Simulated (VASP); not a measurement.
Set up this calculation in VASP 6.6.1, as the native input.

| Quantity | Value |
| --- | --- |
| Task | single point |
| Functional | PBE |
| Potentials or basis | VASP PAW PBE potentials, release 64 (Cu, Ni, Fe) |
| Cutoff | 520 eV |
| k mesh | 12 × 12 × 5 |
| Occupations | fermi-dirac, width 0.05 eV |
| Spin | collinear spin, ferromagnetic start |
| Starting moments | [0.6, 1.0, 3.0] μB |
| Further INCAR settings | ALGO = Normal; EDIFF = 1e-07; NBANDS = 26 |

The structure of FeCuNi lies in POSCAR:

```
FeCuNi
1.0
    2.4729181650      0.0000000000      0.0000000000
   -1.2364590825      2.1416099524      0.0000000000
    0.0000000000      0.0000000000      6.1756180000
Cu Ni Fe
1 1 1
Direct
    0.3388130000      0.6787490000      1.0078360000
    0.6848740000      0.3489130000      0.6602700000
   -0.0143540000     -0.0044500000      0.3372060000
```

The cell comes from a database or a generator and needn't be the stable form of this composition.

The cell isn't the ideal one: atoms moved at random, drawn with an rms of 0.05 Å.

The input as run:

INCAR

```
ALGO = Normal
EDIFF = 1E-7
ENCUT = 520
GGA = PE
ISIF = 2
ISMEAR = -1
ISPIN = 2
LASPH = True
LCHARG = False
LMAXMIX = 4
LORBIT = 11
LREAL = False
LWAVE = False
MAGMOM = 0.6 1 3
NBANDS = 26
NELM = 100
PREC = Accurate
SIGMA = 0.05
```

KPOINTS

```
k-points
0
Gamma
  12 12 5
```

Potentials or basis: VASP PAW PBE potentials, release 64 (Cu, Ni, Fe).

Run with:

```console
$ cat potpaw_PBE.64/Cu/POTCAR potpaw_PBE.64/Ni/POTCAR potpaw_PBE.64/Fe/POTCAR > POTCAR
$ mpirun -np 1 vasp_std > vasp.out
```

It gave:

```yaml
Pressure: 11.2 GPa
Largest_force: 0.790 eV/Å
Band_gap_on_the_k_mesh: none (metal or under the smearing width)
Net_moment: 3.03 μB per cell
Site_moments: Cu +0.05; Ni +0.60; Fe +2.38 μB
Valence_electrons_inside_the_program's_atomic_spheres: Cu 10.11; Ni 9.36; Fe 7.32
```

Wall time 7.7 min on 1 thread of Intel(R) Xeon(R) Platinum 8488C (Sapphire Rapids), with other jobs on the host, peak memory 0.56 GiB.
